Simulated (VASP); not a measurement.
# ZnPt (P4/mmm) in VASP: further runs, part 2 of 2

VASP 6.6.1. Earlier steps stand in the parts before.

## (4) Single point, r2SCAN (13.30 Å³/atom)

This run uses another cell than the first one, of 13.30 Å³/atom.

POSCAR

```
ZnPt
1.0
    2.8047943216      0.0000000000      0.0000000000
    0.0000000000      2.8047943216      0.0000000000
    0.0000000000      0.0000000000      3.3801670571
Zn Pt
1 1
Direct
    0.5000000000      0.5000000000      0.5000000000
    0.0000000000      0.0000000000      0.0000000000
```

INCAR.step1

```
SYSTEM = ZnPt
ALGO     = Normal         ! electronic algorithm
EDIFF    = 1E-4           ! SCF threshold, eV
ENCUT    = 520            ! plane-wave cutoff, eV
GGA      = PE             ! functional
ISMEAR   = 0              ! smearing method
LASPH    = .True.         ! aspherical terms in the spheres
LCHARG   = .False.        ! write CHGCAR
LREAL    = .False.        ! projectors in reciprocal space
LWAVE    = .True.         ! write WAVECAR
NBANDS   = 18             ! bands
NELM     = 100            ! most SCF steps
PREC     = Accurate       ! precision mode
SIGMA    = 0.1            ! smearing width, eV
```

INCAR.step2

```
SYSTEM = ZnPt
ALGO     = Normal         ! electronic algorithm
EDIFF    = 1E-6           ! SCF threshold, eV
ENCUT    = 520            ! plane-wave cutoff, eV
ISIF     = 2              ! what is computed and relaxed
ISMEAR   = 0              ! smearing method
ISTART   = 1            
LASPH    = .True.         ! aspherical terms in the spheres
LCHARG   = .False.        ! write CHGCAR
LMIXTAU  = .True.       
LREAL    = .False.        ! projectors in reciprocal space
LWAVE    = .False.        ! write WAVECAR
METAGGA  = R2SCAN         ! meta-GGA
NBANDS   = 18             ! bands
NELM     = 100            ! most SCF steps
PREC     = Accurate       ! precision mode
SIGMA    = 0.1            ! smearing width, eV
```

KPOINTS

```
k-points
0
Gamma
  14 14 12
  0 0 0
```

On the command line:

```sh
> cat potpaw_PBE.64/Zn/POTCAR potpaw_PBE.64/Pt/POTCAR > POTCAR
> cp INCAR.step1 INCAR
> mpirun -np 1 vasp_std > vasp.out
> cp INCAR.step2 INCAR
> mpirun -np 1 vasp_std > vasp.out
```

Run time: 4 min. Hardware: 1 thread of Intel Xeon 6975P-C (Granite Rapids), shared host; peak memory 0.25 GiB.

The run converged. Its results:

```yaml
Free_energy: -61.5753 eV
Pressure: 15.5 GPa
Band_gap_on_the_k_mesh: zero (bands 11 and 12 overlap by 5.53 eV)
```

Levels at points of the mesh, in eV from the Fermi level:
```
           k point  band 7  band 8  band 9  band 10  band 11  band 12  band 13  band 14  band 15  band 16
(0.00, 0.00, 0.00)   -5.15   -4.47   -1.72    -1.72    -1.16     2.89     8.99     8.99    10.64    16.23
(0.50, 0.00, 0.00)   -4.94   -4.87   -4.46    -3.16    -1.87     1.35    10.07    10.77    13.00    14.26
(0.50, 0.50, 0.00)   -3.01   -2.86   -2.86    -0.67    -0.67     0.23     5.72     6.70    10.18    13.04
(0.00, 0.00, 0.50)   -6.27   -5.66   -2.86    -2.86    -2.03    -1.26    12.90    15.07    15.20    15.20
(0.50, 0.00, 0.50)   -4.68   -2.43   -2.17    -1.84    -1.57    -1.30     3.62     5.20    14.83    16.19
(0.50, 0.50, 0.50)   -5.94   -5.94   -1.40     0.25     3.43     5.49     5.49     5.84     8.00     8.00
```

Caveat: the cell stands under pressure; the PAW data sets were made with another functional, which shifts forces and pressure a little; spin-orbit coupling is left out, which moves the levels of the heavy elements.

## (5) Single point, r2SCAN (13.72 Å³/atom)

This run uses another cell than the first one, of 13.72 Å³/atom.

POSCAR

```
ZnPt
1.0
    2.8291053386      0.0000000000      0.0000000000
    0.0000000000      2.8291053386      0.0000000000
    0.0000000000      0.0000000000      3.4283554898
Zn Pt
1 1
Direct
    0.5000000000      0.5000000000      0.5000000000
    0.0000000000      0.0000000000      0.0000000000
```

INCAR.step1

```
SYSTEM = ZnPt
  ALGO = Normal
  EDIFF = 1E-4
  ENCUT = 520
  GGA = PE
  ISMEAR = 0
  LASPH = .True.
  LCHARG = .False.
  LREAL = .False.
  LWAVE = .True.
  NBANDS = 18
  NELM = 60
  PREC = Accurate
  SIGMA = 0.1
```

INCAR.step2

```
SYSTEM = ZnPt
  ALGO = Normal
  EDIFF = 1E-7
  ENCUT = 520
  ISIF = 2
  ISMEAR = 0
  ISTART = 1
  LASPH = .True.
  LCHARG = .False.
  LMIXTAU = .True.
  LREAL = .False.
  LWAVE = .False.
  METAGGA = R2SCAN
  NBANDS = 18
  NELM = 60
  PREC = Accurate
  SIGMA = 0.1
```

KPOINTS is that of step 4.

On the command line:

```sh
> cat potpaw_PBE.64/Zn/POTCAR potpaw_PBE.64/Pt/POTCAR > POTCAR
> cp INCAR.step1 INCAR
> mpirun -np 1 vasp_std > vasp.out
> cp INCAR.step2 INCAR
> mpirun -np 1 vasp_std > vasp.out
```

Run time: 4.8 min. Hardware: 1 thread of Intel Xeon 6975P-C (Granite Rapids), shared host; peak memory 0.26 GiB.

It converged, with:

```
Free energy            : -61.6353 eV
Pressure               : 7.5 GPa
Band gap on the k mesh : zero (bands 11 and 12 overlap by 5.44 eV)
```

Stress tensor (GPa, compression positive):
```
7.60 0.00 0.00
0.00 7.60 0.00
0.00 0.00 7.44
```

Levels at points of the mesh, in eV from the Fermi level:
| k point | band 7 | band 8 | band 9 | band 10 | band 11 | band 12 | band 13 | band 14 | band 15 | band 16 |
| --- | --- | --- | --- | --- | --- | --- | --- | --- | --- | --- |
| (0.00, 0.00, 0.00) | -4.99 | -4.35 | -1.69 | -1.69 | -1.13 | 2.80 | 8.95 | 8.95 | 10.16 | 15.99 |
| (0.50, 0.00, 0.00) | -4.73 | -4.70 | -4.36 | -3.02 | -1.81 | 1.30 | 9.91 | 10.49 | 12.63 | 13.82 |
| (0.50, 0.50, 0.00) | -2.92 | -2.81 | -2.81 | -0.55 | -0.55 | 0.22 | 5.55 | 6.43 | 10.01 | 12.85 |
| (0.00, 0.00, 0.50) | -6.19 | -5.43 | -2.73 | -2.73 | -2.02 | -1.21 | 12.86 | 14.93 | 15.00 | 15.00 |
| (0.50, 0.00, 0.50) | -4.55 | -2.36 | -2.04 | -1.79 | -1.45 | -1.30 | 3.45 | 4.93 | 14.65 | 16.14 |
| (0.50, 0.50, 0.50) | -5.68 | -5.68 | -1.39 | 0.24 | 3.34 | 5.41 | 5.41 | 5.79 | 7.76 | 7.76 |

Caveat: the cell stands under pressure; the PAW data sets were made with another functional, which shifts forces and pressure a little; spin-orbit coupling is left out, which moves the levels of the heavy elements.

## (6) Single point, r2SCAN

This run uses another cell than the first one, of 14.14 Å³/atom.

POSCAR

```
ZnPt
1.0
    2.8547907087      0.0000000000      0.0000000000
    0.0000000000      2.8547907087      0.0000000000
    0.0000000000      0.0000000000      3.4710734284
Zn Pt
1 1
Direct
    0.5000000000      0.5000000000      0.5000000000
    0.0000000000      0.0000000000      0.0000000000
```

INCAR.step1

```
ALGO     = Normal         # electronic algorithm
EDIFF    = 1E-4           # SCF threshold, eV
ENCUT    = 520            # plane-wave cutoff, eV
GGA      = PE             # functional
ISMEAR   = 0              # smearing method
LASPH    = T              # aspherical terms in the spheres
LCHARG   = F              # write CHGCAR
LREAL    = F              # projectors in reciprocal space
LWAVE    = T              # write WAVECAR
NBANDS   = 18             # bands
NELM     = 100            # most SCF steps
PREC     = Accurate       # precision mode
SIGMA    = 0.1            # smearing width, eV
```

INCAR.step2

```
ALGO     = Normal         # electronic algorithm
EDIFF    = 1E-6           # SCF threshold, eV
ENCUT    = 520            # plane-wave cutoff, eV
ISIF     = 2              # what is computed and relaxed
ISMEAR   = 0              # smearing method
ISTART   = 1            
LASPH    = T              # aspherical terms in the spheres
LCHARG   = T              # write CHGCAR
LELF     = T              # ELF
LMIXTAU  = T            
LREAL    = F              # projectors in reciprocal space
LVHAR    = T            
LWAVE    = F              # write WAVECAR
METAGGA  = R2SCAN         # meta-GGA
NBANDS   = 18             # bands
NELM     = 100            # most SCF steps
PREC     = Accurate       # precision mode
SIGMA    = 0.1            # smearing width, eV
```

KPOINTS

```
k-points
0
Gamma
  14 14 12
```

Potentials or basis: VASP PAW PBE potentials, release 64 (Zn, Pt).

On the command line:

```sh
> cat potpaw_PBE.64/Zn/POTCAR potpaw_PBE.64/Pt/POTCAR > POTCAR
> cp INCAR.step1 INCAR
> mpirun -np 1 vasp_std > vasp.out
> cp INCAR.step2 INCAR
> mpirun -np 1 vasp_std > vasp.out
```

OUTCAR:

```text
EDIFF = 1E-6
   ENCUT = 520
   ISIF = 2
   ISMEAR = 0
   ISTART = 1
   LASPH = T
   LREAL = F
   METAGGA = R2SCAN
   NELM = 100
   PREC = Accurate

 ion  position               nearest neighbor table
   1  0.500  0.500  0.500-   2 2.66   2 2.66   2 2.66   2 2.66   2 2.66   2 2.66   2 2.66   2 2.66

   2  0.000  0.000  0.000-   1 2.66   1 2.66   1 2.66   1 2.66   1 2.66   1 2.66   1 2.66   1 2.66

  LATTYP: Found a simple tetragonal cell.
 ALAT       =     2.8547907087
 C/A-ratio  =     1.2158766728

  Lattice vectors:

 A1 = (   2.8547907087,   0.0000000000,   0.0000000000)
 A2 = (   0.0000000000,   2.8547907087,   0.0000000000)
 A3 = (   0.0000000000,   0.0000000000,   3.4710734284)

Analysis of symmetry for initial positions (statically):
=====================================================================
 Subroutine PRICEL returns:
 Original cell was already a primitive cell.

 Routine SETGRP: Setting up the symmetry group for a
 simple tetragonal supercell.

[... 155 lines left out ...]
   NGX = 11   NGY = 11   NGZ = 13

 number of electron      22.0000012 magnetization

 Free energy of the ion-electron system (eV)
  ---------------------------------------------------
  ext. energy  EPLUGINS =         0.00000000
  ---------------------------------------------------
  free energy    TOTEN  =       -61.65671982 eV

  energy without entropy =      -61.65488573  energy(sigma->0) =      -61.65580278

 E-fermi :   7.4482     XC(G=0): -14.0685

 val. band max:        7.4459604494   @ k =   0.4286   0.4286   0.1667
 cond. band min:       7.4541414499   @ k =   0.4286   0.0714   0.4167
 fundamental gap:      0.0081810005
 Fermi energy:         7.4481834710

 k-point     1 :       0.0000    0.0000    0.0000
  band No.  band energies     occupation
      1      -3.4436      2.00000
      2      -0.6636      2.00000
      3      -0.6208      2.00000
      4       0.1791      2.00000
      5       0.1791      2.00000
      6       0.4117      2.00000
[... 481 lines left out ...]
      5       0.0818      2.00000
      6       0.8696      2.00000
[... 10 lines left out ...]
     17      22.1092      0.00000
     18      23.3637      0.00000

 [... further k-points ...]
[... 5 lines left out ...]
  --------------------------------------------------------------------------------------
  -------------------------------------------------------------------------------------
  Total        0.1492306      0.1492306      0.1771997      0.0000000      0.0000000      0.0000000
  in kB        8.4519320      8.4519320     10.0360143      0.0000000      0.0000000      0.0000000
  external PRESSURE =       8.9799595 kB  Pullay stress =       0.0000000 kB

 VOLUME and BASIS-vectors are now :
 -----------------------------------------------------------------------------
  energy-cutoff  :      520.00
  volume of cell :       28.29
      direct lattice vectors                 reciprocal lattice vectors
     2.854790709  0.000000000  0.000000000     0.350288376  0.000000000  0.000000000
     0.000000000  2.854790709  0.000000000     0.000000000  0.350288376  0.000000000
     0.000000000  0.000000000  3.471073428     0.000000000  0.000000000  0.288095317

 POSITION                                       TOTAL-FORCE (eV/Angst)
 -----------------------------------------------------------------------------------
      1.42740      1.42740      1.73554         0.000000      0.000000      0.000000
      0.00000      0.00000      0.00000         0.000000      0.000000      0.000000
 -----------------------------------------------------------------------------------
    total drift:                                0.000000      0.000000     -0.000000

  FREE ENERGIE OF THE ION-ELECTRON SYSTEM (eV)
  ---------------------------------------------------
  free  energy   TOTEN  =       -61.6567198244 eV

  energy  without entropy=      -61.6548857338  energy(sigma->0) =      -61.65580278
```

OSZICAR.step1:

```text
N       E                     dE             d eps       ncg     rms          rms(c)
DAV:   1     0.119869780675E+03    0.11987E+03   -0.11079E+04  9488   0.164E+03
DAV:   2    -0.331660772222E+01   -0.12319E+03   -0.11679E+03  9238   0.305E+02
DAV:   3    -0.861952329546E+01   -0.53029E+01   -0.52498E+01  9980   0.663E+01
DAV:   4    -0.866913630023E+01   -0.49613E-01   -0.49594E-01 10112   0.565E+00
DAV:   5    -0.866975310203E+01   -0.61680E-03   -0.61678E-03  9832   0.683E-01    0.103E+01
DAV:   6    -0.834316695187E+01    0.32659E+00   -0.76904E-01 10208   0.161E+01    0.557E+00
DAV:   7    -0.830619776676E+01    0.36969E-01   -0.40582E-02 12864   0.280E+00    0.230E+00
DAV:   8    -0.829883623553E+01    0.73615E-02   -0.83226E-03  9792   0.932E-01    0.147E-01
DAV:   9    -0.829881093530E+01    0.25300E-04   -0.30539E-04 10354   0.312E-01
   1 F= -.82988109E+01 E0= -.82978654E+01  d E =-.189111E-02
```

Wall time 3.8 min (1 thread of Intel Xeon 6975P-C (Granite Rapids), shared host); peak memory 0.26 GiB.

What came out:

```yaml
Free_energy: -61.6567 eV
Pressure: 0.9 GPa
Band_gap_on_the_k_mesh: zero (bands 11 and 12 overlap by 5.33 eV)
```

Caveat: the PAW data sets were made with another functional, which shifts forces and pressure a little; spin-orbit coupling is left out, which moves the levels of the heavy elements.

## (7) Summary

| cell | gap on the mesh (eV) | pressure (GPa) |
| --- | --- | --- |
| a = 2.751, b = 2.751, c = 3.289 Å, 2 atoms | none | 36.6 |
| a = 2.777, b = 2.777, c = 3.337 Å, 2 atoms | none | 25.2 |
| a = 2.805, b = 2.805, c = 3.380 Å, 2 atoms | none | 15.5 |
| a = 2.829, b = 2.829, c = 3.428 Å, 2 atoms | none | 7.5 |
| a = 2.855, b = 2.855, c = 3.471 Å, 2 atoms | none | 0.9 |

Alike in all rows: task single point; level r2SCAN; potentials or basis VASP PAW PBE potentials, release 64 (Zn, Pt); no spin polarisation; k mesh 14 × 14 × 12; cutoff (eV) 520; smearing gaussian 0.1 eV.

Caveats: the PAW data sets were made with another functional, which shifts forces and pressure a little; spin-orbit coupling is left out, which moves the levels of the heavy elements; the cell stands under pressure (at least some runs).

Absolute energies hang on the potentials; compare differences alone.

The gap in the log of VASP goes by the Fermi energy; the results here count the filled bands.